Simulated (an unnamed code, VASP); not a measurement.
# Cross-check of K2MgH4 between VASP and the unnamed code

Aim: how closely do two programs agree when they are given the same cell, functional and k mesh? The cell is taken from a series of runs on this material, whose earlier steps may have relaxed, scaled, displaced or heated it; both programs get it as it stands.

Program: the unnamed code. Level of theory: plane waves, with VASP 6.6.1 beside it; HSE06. Results are calculated unless marked as measured.

### Step 1. Set-up

It takes space group I4/mmm (No. 139, tetragonal). Conventional cell: a = 3.925 Å, b = 3.925 Å, c = 13.220 Å, α = 90.00°, β = 90.00°, γ = 90.00°. Nearest to K lie 9 H at 2.72 to 2.78 Å. Nearest to Mg lie 6 H at 1.96 to 1.98 Å. Nearest to H lie 1 Mg at 1.98 Å and 5 K at 2.72 to 2.78 Å and 4 H at 2.79 Å. Nearest to H lie 2 Mg at 1.96 Å and 4 K at 2.73 Å and 4 H at 2.78 Å. Farther neighbours are not listed.

### Step 2. The unnamed code: single point, HSE06

Unnamed-code runs on PAW files that the input asks for by source.

With cell and atoms fixed, the geometry can't cause a difference; cores, projectors, grids and the points listed under the comparison can.

The input, input.yaml:

```yaml
crystal:
  lattice:
    - [-1.9627328808, 1.9627328808, 6.6097622924]
    - [1.9627328808, -1.9627328808, 6.6097622924]
    - [1.9627328808, 1.9627328808, -6.6097622924]
  atoms:
    - { symbol: K, position: [0.3559475401, 0.3559475401, 0.0] }
    - { symbol: K, position: [0.6440524599, 0.6440524599, 0.0] }
    - { symbol: Mg, position: [0.0, 0.0, 0.0] }
    - { symbol: H, position: [0.1500527483, 0.1500527483, 0.0] }
    - { symbol: H, position: [0.8499472517, 0.8499472517, 0.0] }
    - { symbol: H, position: [0.5, 0.0, 0.5] }
    - { symbol: H, position: [0.0, 0.5, 0.5] }
kpoints:
  mp_grid: { grid: [4, 4, 4] }
hamiltonian:
  xc: hse06
  pseudopotentials: { kind: paw, source: dft }
scf:
  occupations: { method: fixed }
  n_extra_bands: 6
  lower_state_search: "off"
  convergence: { dr2_threshold: 1.0e-09 }
output:
  eigenvalues: true
```

On the command line:

```sh
$ dft run input.yaml --threads 8 --pin off --max-ram 18432MiB --backend cpu --events-out ev --progress --plain --runs-dir out
```

Numbers of over 12 decimals in the logs are rounded to 6 here.

Log:

```text
basis.fft_grid_basis auto: the FFT boxes are laid along the combinations [[1, 0, 1], [0, 1, 1], [0, 0, 1]] of the cell's own vectors, 3.925, 3.925 and 7.169 Å long. The dense box has 40×40×72 points. Along the cell's own vectors, as sized, it would have 72×72×72, 3.24 times as many. Of the 16 symmetry operations that the crystal satisfies within crystal.symmetry.tolerance (time reversal apart; of a slab, those that k [...]
scf.n_extra_bands = 6 over 16 filled bands (N_el = 32.0): the run solves 22 bands
Engine: dft, aarch64-unknown-linux-gnu
Pseudopotentials: kind: paw
Pseudopotential: K, paw, valence charge 9, recommended cutoff 390 eV (normal), K.paw
Pseudopotential: Mg, paw, valence charge 10, recommended cutoff 620 eV (normal), Mg.paw
Pseudopotential: H, paw, valence charge 1, recommended cutoff 800 eV (normal), H.paw
Functional definition: HSE06
  parameter a = 0.25
  parameter omega = 0.11/bohr
  exchange = pbe_x - a*pbe_x_sr(omega) + a*exact_x_sr(omega)
  correlation = pbe_c
davidson cushion auto → on  (no smearing: the cushion is to keep the highest requested band from converging to the state above it; pin scf.eigensolver.cushion to override)
Crystal: 7 atoms, lattice volume = 101.852 Å³
Basis set: ecut = 800 eV, 5231 PW (Γ), FFT grids on a1+a3, a2+a3, a3
Bands: 22, of which v1, the nominal top of the filled ones, is band 16 counted from 1 (15 counted from 0)
Symmetry: 16 space group operations
Space group: I4/mmm (ITA 139), of the structure as read, at distance tolerance 4.7e-5 Å
k-points: 13 of 64
Non-local potential: K, projectors of the file, l = 0: 2, l = 1: 2, l = 2: 2, l = 3: 1
Non-local potential: Mg, projectors of the file, l = 0: 2, l = 1: 3, l = 2: 1, l = 3: 1
Non-local potential: H, projectors of the file, l = 0: 2, l = 1: 1, l = 2: 1
PAW form: soft (Blöchl's): semilocal exchange-correlation on the pseudo side does not see the compensation charge
PAW frozen core: K, regenerated for the run's functional, and the local potential with it (the file was generated under x = pbe(κ = 0.804, μ = 0.219515), c = pbe(β = 0.066725))
PAW frozen core: Mg, regenerated for the run's functional, and the local potential with it (the file was generated under x = pbe(κ = 0.804, μ = 0.219515), c = pbe(β = 0.066725))
PAW one-centre angular grid: K, 194 points (default); XC on 64 Gauss nodes
PAW one-centre angular grid: Mg, 194 points (default); XC on 64 Gauss nodes
PAW one-centre angular grid: H, 110 points (default); XC on 64 Gauss nodes
Initial density: superposition of atomic densities (chi_scale 0.1, normalization cell, long waves kept (reshape's long-wave potential 0.15 eV rms))
Initial wavefunctions: pseudopotential atomic-orbital guess
Functional: x = pbe(κ = 0.804, μ = 0.219515), c = pbe(β = 0.066725), warm-up for x = pbe(κ = 0.804, μ = 0.219515) + 0.25 (exact − pbe) at short range (hse, ω = 0.207870 Å⁻¹), c = pbe(β = 0.066725); HSE06 as pw.x's `hse` composes it (authors' and Libxc's form: `xc: wpbeh`)
SCF iter   1: F=—  HF=-5065.557021 eV  |F-HF|=—  |Δ(HF+E_count)|=         —  Δρ=6.17e-2  dr2=3.87e0  ethr=1.00e-1  ⟨swp⟩=8.0  Hψ=1008  notcnv=0
preconditioner: auto → none  [insulator: Δε(μ)=4.648 eV  Ē_g=14.135 eV  n_scr=20 (ndim 8)  ℏωp=16.5 eV  f_vac=0.000]
iter 2 solved again at ethr=8.97e-4 eV; its pass at ethr=1.21e-2 eV (dr2=2.87e-1 eV) is discarded
SCF iter   2: F=—  HF=-5064.266187 eV  |F-HF|=—  |Δ(HF+E_count)|=    1.29e0  Δρ=1.55e-2  dr2=2.87e-1  ethr=8.97e-4  ⟨swp⟩=4.7  Hψ=1436  notcnv=0  defer=2
SCF iter   3: F=—  HF=-5064.198538 eV  |F-HF|=—  |Δ(HF+E_count)|=   6.76e-2  Δρ=2.69e-3  dr2=4.49e-3  ethr=8.97e-4  ⟨swp⟩=3.6  Hψ=743  notcnv=0  defer=4
SCF iter   4: F=-5064.203426 eV  HF=-5064.203039 eV  |F-HF|=3.87e-4  |Δ(HF+E_count)|=   4.50e-3  Δρ=7.77e-4  dr2=2.86e-4  ethr=1.40e-5  ⟨swp⟩=5.3  Hψ=908  notcnv=0  defer=5
SCF 1 stopped early in 4 iterations: F = -5064.203426 eV  dr2 = 2.86e-4
  greatest PAW one-centre occupation: 0.986 electrons in one spin orbital (limit 2), on the Mg atom at site 2 (counted from 0), in its partial waves of l = 0
Initial density: handed on by an earlier stage of this run
Initial wavefunctions: those handed on with the density
Functional: x = pbe(κ = 0.804, μ = 0.219515) + 0.25 (exact − pbe) at short range (hse, ω = 0.207870 Å⁻¹), c = pbe(β = 0.066725); HSE06 as pw.x's `hse` composes it (authors' and Libxc's form: `xc: wpbeh`)
Exchange kernel: α = 0.2500, screened, ω = 0.2079 Å⁻¹, Wigner–Seitz truncation, v(0) = 1037.5845 eV·Å³, q-mesh 4×4×4, nearest image of the exchange supercell L = 15.70 Å, pair-density grid 36×36×64, without the augmentation charges, whose exchange is taken in its separable form by FFT convolution over the k-point mesh (the finest that the files' search goes to), smooth part of the exact exchange by density-matrix convolution
Frozen-core exchange: fock
SCF iter   1: F=—  HF=-5066.572593 eV  |F-HF|=—  |Δ(HF+E_count)|=         —  Δρ=3.43e-3  dr2=5.49e-3  ethr=8.93e-6  ⟨swp⟩=6.8  Hψ=1307  notcnv=0
preconditioner: auto → none  [insulator: Δε(μ)=4.748 eV  Ē_g=15.931 eV  n_scr=20 (ndim 8)  ℏωp=16.5 eV  f_vac=0.030]
SCF iter   2: F=—  HF=-5066.572261 eV  |F-HF|=—  |Δ(HF+E_count)|=   3.32e-4  Δρ=1.23e-3  dr2=8.72e-4  ethr=8.93e-6  ⟨swp⟩=3.5  Hψ=815  notcnv=0
SCF iter   3: F=—  HF=-5066.576969 eV  |F-HF|=—  |Δ(HF+E_count)|=   4.71e-3  Δρ=4.97e-4  dr2=1.87e-4  ethr=1.54e-6  ⟨swp⟩=4.2  Hψ=956  notcnv=0
SCF iter   4: F=—  HF=-5066.576954 eV  |F-HF|=—  |Δ(HF+E_count)|=   1.53e-5  Δρ=7.56e-5  dr2=1.03e-5  ethr=5.58e-7  ⟨swp⟩=3.0  Hψ=766  notcnv=0
SCF iter   5: F=—  HF=-5066.577029 eV  |F-HF|=—  |Δ(HF+E_count)|=   7.48e-5  Δρ=6.83e-5  dr2=5.51e-6  ethr=8.48e-9  ⟨swp⟩=5.3  Hψ=1048  notcnv=0  defer=2
SCF iter   6: F=-5066.577027 eV  HF=-5066.577027 eV  |F-HF|=2.49e-7  |Δ(HF+E_count)|=   1.99e-6  Δρ=1.34e-5  dr2=4.81e-7  ethr=8.48e-9  ⟨swp⟩=3.6  Hψ=839  notcnv=0
SCF 2 stopped early in 6 iterations: F = -5066.577027 eV  dr2 = 4.81e-7
  greatest PAW one-centre occupation: 0.987 electrons in one spin orbital (limit 2), on the Mg atom at site 2 (counted from 0), in its partial waves of l = 0
hybrid outer 1: dexx = +5.147e-3 eV, tail = 3.40e-6 eV
Exchange kernel: α = 0.2500, screened, ω = 0.2079 Å⁻¹, Wigner–Seitz truncation, v(0) = 1037.5845 eV·Å³, q-mesh 4×4×4, nearest image of the exchange supercell L = 15.70 Å, pair-density grid 36×36×64, without the augmentation charges, whose exchange is taken in its separable form by FFT convolution over the k-point mesh (the finest that the files' search goes to), smooth part of the exact exchange by density-matrix convolution
Frozen-core exchange: fock
SCF iter   1: F=—  HF=-5066.576964 eV  |F-HF|=—  |Δ(HF+E_count)|=         —  Δρ=1.77e-5  dr2=1.49e-7  ethr=5.31e-8  ⟨swp⟩=3.5  Hψ=744  notcnv=0
preconditioner: auto → none  [insulator: Δε(μ)=4.774 eV  Ē_g=15.963 eV  n_scr=20 (ndim 8)  ℏωp=16.5 eV  f_vac=0.038]
iter 2 solved again at ethr=1.96e-11 eV; its pass at ethr=3.74e-10 eV (dr2=6.28e-9 eV) is discarded
SCF iter   2: F=—  HF=-5066.576964 eV  |F-HF|=—  |Δ(HF+E_count)|=   3.35e-8  Δρ=6.58e-6  dr2=1.24e-8  ethr=1.96e-11  ⟨swp⟩=2.9  Hψ=1543  notcnv=0  defer=1
SCF iter   3: F=—  HF=-5066.576964 eV  |F-HF|=—  |Δ(HF+E_count)|=   5.27e-8  Δρ=2.23e-6  dr2=5.81e-9  ethr=1.96e-11  ⟨swp⟩=5.3  Hψ=1037  notcnv=0
SCF iter   4: F=-5066.576964 eV  HF=-5066.576964 eV  |F-HF|=5.64e-11  |Δ(HF+E_count)|=   2.54e-9  Δρ=4.47e-7  dr2=1.19e-10  ethr=1.74e-11  ⟨swp⟩=3.5  Hψ=824  notcnv=0
SCF 3 converged in 4 iterations: F = -5066.576964 eV  dr2 = 1.19e-10
hybrid outer 2: dexx = +6.282e-8 eV, tail = 6.89e-10 eV, Δε = 2.30e-3 eV (about 3.90e-5 eV left of the loop's levels)
the search or the solves at the SCF's close seem to have found levels that the self-consistency loop had missed (the run counts 2). By its estimate they hold under 1e-12 electrons; where the run keeps them, the occupations were computed again with them
hybrid SCF converged: 2 outer / 10 inner (+4 warm-up), last move |dexx| = 6.28e-8 eV, tail = 6.89e-10 eV
Stability not checked: this state was not tested for a lower state beside it, because the functional holds exact exchange (a hybrid, or Hartree-Fock), whose exchange loop this test does not read (fock_operator; see scf.lower_state_search)
Free energy (F): -5066.576964 eV
Frozen-core exchange: fock
Harris-Foulkes:  -5066.576964 eV  (|F-HF|=5.64e-11)
Internal energy: -5066.576964 eV  (E = F + TS)
E sigma→0 (E₀):  -5066.576964 eV
Fermi energy:    2.115951 eV
--- Per-component energies (eV) ---
  E_band       = -646.831765
  E_kinetic    = 730.833160
  E_local      = -3175.240042  (includes V_loc(G=0)·N_el)
  E_nonlocal   = 261.334945
  E_hartree    = 1070.746585
  E_xc         = -268.953106
  E_vxc        = -333.066752  (∫ρ·V_xc dr)
  E_exx        = -106.699124  (= α·E_x^exact, valence–valence)
  E_paw        = -1835.361051  (= ΣΔE_a)
  E_vpaw       = -58.787950  (= ΣTr[D̂ρ^β])
  E_aug_tail   = -0.000106  (compensation charges beyond the density's cutoff)
  E_ewald      = -1742.920297
  E_core_change = -0.317928  (= ΣΔE_core)
  E_smearing   = -0.000000  (= −TS)
  E_closure    = 0.000000  (closes the sum)
  Σ components = -5066.576964   (vs F -5066.576964, Δ=0.00e0)
--- Band table (eV; the first three rows and the last of 13) ---
  k-point 0: bands = [... 12 lower, -3.1026, 0.4062, 1.4381, 2.1160, 8.9541, 9.1501, 9.4106, 9.4106, ... 2 higher]
  k-point 1: bands = [... 12 lower, -1.9537, 0.9292, 0.9547, 1.5800, 6.8901, 8.8183, 8.9429, 10.1258, ... 2 higher]
  k-point 2: bands = [... 12 lower, 0.1608, 0.1625, 0.2472, 0.8310, 7.6694, 8.6099, 8.6215, 8.6334, ... 2 higher]
  k-point 12: bands = [... 12 lower, -2.8225, -0.3189, 1.7958, 2.1023, 8.8613, 9.4170, 9.4170, 10.1956, ... 2 higher]
```

The job ended after 29 s (8 threads of Arm Neoverse V1, shared host; peak memory 6.6 GiB).

The column dr2 measures how far the density is from self-consistency, as an energy; F and HF (Harris–Foulkes) agree once it is small.

### Step 3. VASP: single point, HSE06

The same cell, functional and mesh now go to VASP, with its own data sets.

Lines of VASP's logs that name or quote its potential files are left out.

The run reads the wave functions of an earlier VASP run, which isn't shown here.

The input, INCAR:

```
SYSTEM = K2MgH4
PREC = Accurate
ENCUT = 400
EDIFF = 1E-06
NELM = 100
ISMEAR = 0
SIGMA = 0.01
LREAL = .FALSE.
ALGO = Normal
LHFCALC = .TRUE.
AEXX = 0.25
GGA = PE
HFSCREEN = 0.208
LASPH = .TRUE.
NBANDS = 19
PRECFOCK = Fast
LORBIT = 11
LWAVE = .FALSE.
LCHARG = .FALSE.
KPAR = 8
ISIF = 2
```

The input, POSCAR:

```
K2MgH4
1.0
   -1.9627328808      1.9627328808      6.6097622924
    1.9627328808     -1.9627328808      6.6097622924
    1.9627328808      1.9627328808     -6.6097622924
K Mg H
2 1 4
Direct
    0.3559475401      0.3559475401      0.0000000000
    0.6440524599      0.6440524599      0.0000000000
    0.0000000000      0.0000000000      0.0000000000
    0.1500527483      0.1500527483      0.0000000000
    0.8499472517      0.8499472517      0.0000000000
    0.5000000000      0.0000000000      0.5000000000
    0.0000000000      0.5000000000      0.5000000000
```

The input, KPOINTS:

```
Automatic mesh
0
Gamma
4 4 4
0 0 0
```

PAW data sets: K_sv, Mg and H (PBE family, release 64).

On the command line:

```sh
$ mpirun -np 8 vasp_std
```

Log:

```text
[banner, memory and clock lines left out]
running    8 mpi-ranks, on    1 nodes
 distrk:  each k-point on    1 cores,    8 groups
 distr:  one band on    1 cores,    1 groups

 POSCAR found type information on POSCAR K MgH
 POSCAR found :  3 types and       7 ions
|                                                                             |
|           W    W    AA    RRRRR   N    N  II  N    N   GGGG   !!!           |
|           W    W   A  A   R    R  NN   N  II  NN   N  G    G  !!!           |
|           W    W  A    A  R    R  N N  N  II  N N  N  G       !!!           |
|           W WW W  AAAAAA  RRRRR   N  N N  II  N  N N  G  GGG   !            |
|           WW  WW  A    A  R   R   N   NN  II  N   NN  G    G                |
|           W    W  A    A  R    R  N    N  II  N    N   GGGG   !!!           |
|                                                                             |
|     For optimal performance we recommend to set                             |
|       NCORE = 2 up to number-of-cores-per-socket                            |
|     NCORE specifies how many cores store one orbital (NPAR=cpu/NCORE).      |
|     This setting can greatly improve the performance of VASP for DFT.       |
|     The default, NCORE=1 might be grossly inefficient on modern             |
|     multi-core architectures or massively parallel machines. Do your        |
|     Unfortunately you need to use the default for GW and RPA                |
|     calculations (for HF NCORE is supported but not extensively tested      |
|     yet).                                                                   |
|                                                                             |

 LDA part: xc-table for (Slater+PW92), standard interpolation
 found WAVECAR, reading the header
 POSCAR, INCAR and KPOINTS ok, starting setup
 FFT: planning ... GRIDC
 FFT: planning ... GRID_SOFT
 FFT: planning ... GRID
 reading WAVECAR
 the WAVECAR file was read successfully
 initial charge from wavefunction
 entering main loop
       N       E                     dE             d eps       ncg     rms          rms(c)
DAV:   1    -0.213162382566E+02   -0.21316E+02   -0.43493E-01   506   0.471E+00    0.154E+00
DAV:   2    -0.213215330790E+02   -0.52948E-02   -0.23944E-02   690   0.684E-01    0.103E+00
DAV:   3    -0.213214511408E+02    0.81938E-04   -0.71675E-04   645   0.188E-01    0.570E-01
DAV:   4    -0.213213855705E+02    0.65570E-04   -0.22207E-04   710   0.943E-02    0.317E-01
DAV:   5    -0.213213880291E+02   -0.24585E-05   -0.79525E-05   731   0.458E-02    0.181E-01
DAV:   6    -0.213213953637E+02   -0.73347E-05   -0.19140E-05   629   0.201E-02    0.106E-01
DAV:   7    -0.213213994105E+02   -0.40467E-05   -0.47303E-06   508   0.107E-02    0.632E-02
DAV:   8    -0.213214012484E+02   -0.18380E-05   -0.11998E-06   457   0.678E-03    0.381E-02
DAV:   9    -0.213214020885E+02   -0.84012E-06   -0.49429E-07   423   0.466E-03
   1 F= -.21321402E+02 E0= -.21321402E+02  d E =-.337990E-19
```

[end of part 1 of 2]

[Lines on the potential files, build, host, timing and source positions are cut from VASP's logs without a mark.]

[Logs are printed without paths, hosts, clocks, repeated set-up lines and the standing remarks that a program may print on its own settings, such as how far it seeks lower states.]

[Hosts, paths, dates, database ids (printed as entryN), source tags and the programs' standing remarks are cut or masked in the printed files.]

[VASP runs that did not converge can be left out without a line of their own.]
